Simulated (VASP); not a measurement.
# BiClO (P4/nmm) in VASP: further runs, part 2 of 2

VASP 6.6.1.

**3. Single point, r2SCAN (20.30 Å³/atom)**

This run uses another cell than the first one, of 20.30 Å³/atom.

POSCAR

```
BiClO
1.0
    3.8941087006      0.0000000000      0.0000000000
    0.0000000000      3.8941087006      0.0000000000
    0.0000000000      0.0000000000      8.0323071535
Bi Cl O
2 2 2
Direct
    0.0000000000      0.5000000000      0.1568558608
    0.5000000000      0.0000000000      0.8431441392
    0.0000000000      0.5000000000      0.6704856652
    0.5000000000      0.0000000000      0.3295143348
    0.0000000000      0.0000000000      0.0000000000
    0.5000000000      0.5000000000      0.0000000000
```

INCAR.step1

```
SYSTEM = BiClO
PREC = Accurate ; ENCUT = 520
ISMEAR = 0 ; SIGMA = 0.02
LREAL = .FALSE. ; LASPH = .TRUE.
NELM = 60 ; NBANDS = 37
GGA = PE ; ALGO = Normal
EDIFF = 1E-4 ; LWAVE = .TRUE.
LCHARG = .FALSE.
```

INCAR.step2

```
SYSTEM = BiClO
PREC = Accurate ; ENCUT = 520
EDIFF = 1E-7 ; ISMEAR = 0
SIGMA = 0.02 ; LREAL = .FALSE.
LASPH = .TRUE. ; NELM = 60
ALGO = Normal ; ISIF = 2
LWAVE = .FALSE. ; LCHARG = .FALSE.
METAGGA = R2SCAN ; LMIXTAU = .TRUE.
NBANDS = 37 ; ISTART = 1
```

KPOINTS

```
regular mesh
0
G
  6 6 4
  0 0 0
```

Potentials or basis: VASP PAW PBE potentials, release 64 (Bi_d, Cl, O).

The run is started by

```console
$ cat potpaw_PBE.64/Bi_d/POTCAR potpaw_PBE.64/Cl/POTCAR potpaw_PBE.64/O/POTCAR > POTCAR
$ cp INCAR.step1 INCAR
$ mpirun -np 1 vasp_std > vasp.out
$ cp INCAR.step2 INCAR
$ mpirun -np 1 vasp_std > vasp.out
```

It took 11 min on 1 thread of AMD EPYC 7R13, shared host; peak memory 0.28 GiB.

The run converged. Its results:

```yaml
Free_energy: -149.4800 eV
Pressure: -0.8 GPa
Largest_force: 0.102 eV/Å
Band_gap_on_the_k_mesh: 3.08 eV (least direct gap 3.52 eV)
```

Forces on the atoms (eV/Å):
```
Bi   0.000  0.000  0.102
Bi   0.000  0.000 -0.102
Cl   0.000  0.000  0.003
Cl   0.000  0.000 -0.003
O    0.000  0.000  0.000
O    0.000  0.000  0.000
```

Levels at points of the mesh, in eV from the valence-band top:
| k point | band 26 | band 27 | band 28 | band 29 | band 30 | band 31 |
| --- | --- | --- | --- | --- | --- | --- |
| (0.00, 0.00, 0.00) | -1.08 | -0.87 | -0.65 | 3.28 | 3.87 | 5.85 |
| (0.50, 0.00, 0.00) | -0.87 | -0.02 | -0.02 | 5.11 | 5.11 | 5.85 |
| (0.50, 0.50, 0.00) | -0.80 | -0.71 | -0.71 | 4.56 | 4.56 | 6.22 |
| (0.00, 0.00, 0.50) | -0.85 | -0.57 | -0.44 | 3.08 | 3.42 | 5.81 |
| (0.50, 0.00, 0.50) | -0.76 | 0.00 | 0.00 | 4.98 | 4.98 | 5.87 |
| (0.50, 0.50, 0.50) | -1.05 | -0.71 | -0.71 | 4.84 | 4.84 | 6.35 |

Caveat: the PAW data sets were made with another functional, which shifts forces and pressure a little; spin-orbit coupling is left out, which moves the levels of the heavy elements. A k mesh can miss the band edges.

**4. Single point, r2SCAN (21.07 Å³/atom)**

This run uses another cell than the first one, of 21.07 Å³/atom.

POSCAR

```
BiClO
1.0
    3.8889870068      0.0000000000      0.0000000000
    0.0000000000      3.8889870068      0.0000000000
    0.0000000000      0.0000000000      8.3573825815
Bi Cl O
2 2 2
Direct
    0.0000000000      0.5000000000      0.1508617357
    0.5000000000      0.0000000000      0.8491382643
    0.0000000000      0.5000000000      0.6822532819
    0.5000000000      0.0000000000      0.3177467181
    0.0000000000      0.0000000000      0.0000000000
    0.5000000000      0.5000000000      0.0000000000
```

INCAR.step1

```
  PREC = Accurate
  ENCUT = 520
  ISMEAR = 0
  SIGMA = 0.02
  LREAL = F
  LASPH = T
  NELM = 100
  NBANDS = 37
  GGA = PE
  ALGO = Normal
  EDIFF = 1E-4
  LWAVE = T
  LCHARG = F
```

INCAR.step2

```
  PREC = Accurate
  ENCUT = 520
  EDIFF = 1E-7
  ISMEAR = 0
  SIGMA = 0.02
  LREAL = F
  LASPH = T
  NELM = 100
  ALGO = Normal
  ISIF = 2
  LWAVE = F
  LCHARG = F
  METAGGA = R2SCAN
  LMIXTAU = T
  NBANDS = 37
  ISTART = 1
```

KPOINTS

```
regular mesh
0
Gamma
  6 6 4
```

Potentials or basis: VASP PAW PBE potentials, release 64 (Bi_d, Cl, O).

The run is started by

```console
$ cat potpaw_PBE.64/Bi_d/POTCAR potpaw_PBE.64/Cl/POTCAR potpaw_PBE.64/O/POTCAR > POTCAR
$ cp INCAR.step1 INCAR
$ mpirun -np 1 vasp_std > vasp.out
$ cp INCAR.step2 INCAR
$ mpirun -np 1 vasp_std > vasp.out
```

OUTCAR:

```text
PREC = Accurate
   ENCUT = 520
   EDIFF = 1E-7
   ISMEAR = 0
   LREAL = F
   LASPH = T
   NELM = 100
   ISIF = 2
   METAGGA = R2SCAN
   ISTART = 1

 ion  position               nearest neighbor table
   1  0.000  0.500  0.151-   5 2.32   6 2.32   5 2.32   6 2.32   4 3.08   4 3.08   4 3.08   4 3.08
                             2 3.73   2 3.73   2 3.73   2 3.73
   2  0.500  0.000  0.849-   5 2.32   6 2.32   6 2.32   5 2.32   3 3.08   3 3.08   3 3.08   3 3.08
                             1 3.73   1 3.73   1 3.73   1 3.73
   3  0.000  0.500  0.682-   2 3.08   2 3.08   2 3.08   2 3.08
   4  0.500  0.000  0.318-   1 3.08   1 3.08   1 3.08   1 3.08
   5  0.000  0.000  0.000-   1 2.32   2 2.32   1 2.32   2 2.32
[... 1172 lines left out ...]
  Total       -0.5805187     -0.5805187     -0.6074713      0.0000000     -0.0000000      0.0000000
  in kB       -7.3584025     -7.3584025     -7.7000417      0.0000000     -0.0000000      0.0000000
  external PRESSURE =      -7.4722822 kB  Pullay stress =       0.0000000 kB

 VOLUME and BASIS-vectors are now :
 -----------------------------------------------------------------------------
  energy-cutoff  :      520.00
  volume of cell :      126.40
      direct lattice vectors                 reciprocal lattice vectors
     3.888987007  0.000000000  0.000000000     0.257136370  0.000000000  0.000000000
     0.000000000  3.888987007  0.000000000     0.000000000  0.257136370  0.000000000
     0.000000000  0.000000000  8.357382581     0.000000000  0.000000000  0.119654687

 POSITION                                       TOTAL-FORCE (eV/Angst)
 -----------------------------------------------------------------------------------
      0.00000      1.94449      1.26081         0.000000      0.000000      0.109905
      1.94449      0.00000      7.09657        -0.000000      0.000000     -0.109905
      0.00000      1.94449      5.70185        -0.000000      0.000000     -0.002688
      1.94449      0.00000      2.65553         0.000000     -0.000000      0.002688
      0.00000      0.00000      0.00000        -0.000000      0.000000     -0.000000
      1.94449      1.94449      0.00000        -0.000000     -0.000000     -0.000000
 -----------------------------------------------------------------------------------
    total drift:                                0.000000      0.000000      0.000000

  FREE ENERGIE OF THE ION-ELECTRON SYSTEM (eV)
  ---------------------------------------------------
  free  energy   TOTEN  =      -149.4505496534 eV

  energy  without entropy=     -149.4505496534  energy(sigma->0) =     -149.45054965
```

It took 11 min on 1 thread of AMD EPYC 7R13, shared host; peak memory 0.29 GiB.

What came out:

```yaml
Free_energy: -149.4505 eV
Pressure: -0.7 GPa
Largest_force: 0.110 eV/Å
Band_gap_on_the_k_mesh: 3.12 eV (least direct gap 3.65 eV)
```

Forces on the atoms (eV/Å):
```
Bi   0.000  0.000  0.110
Bi   0.000  0.000 -0.110
Cl   0.000  0.000 -0.003
Cl   0.000  0.000  0.003
O    0.000  0.000  0.000
O    0.000  0.000  0.000
```

Caveat: the PAW data sets were made with another functional, which shifts forces and pressure a little; spin-orbit coupling is left out, which moves the levels of the heavy elements. A k mesh can miss the band edges.

**5. The runs side by side**

```tsv
cell	gap on the mesh (eV)	pressure (GPa)	largest force (eV/Å)
a = 3.896, b = 3.896, c = 7.798 Å, 6 atoms, atomic positions A	3.05	-0.4	0.11
a = 3.894, b = 3.894, c = 8.032 Å, 6 atoms, atomic positions B	3.08	-0.8	0.10
a = 3.889, b = 3.889, c = 8.357 Å, 6 atoms, atomic positions C	3.12	-0.7	0.11
```

Alike in all rows: task single point; level r2SCAN; potentials or basis VASP PAW PBE potentials, release 64 (Bi_d, Cl, O); no spin polarisation; k mesh 6 × 6 × 4; cutoff (eV) 520; smearing gaussian 0.02 eV.

Caveats: the PAW data sets were made with another functional, which shifts forces and pressure a little; spin-orbit coupling is left out, which moves the levels of the heavy elements.

Absolute energies hang on the potentials; compare differences alone.
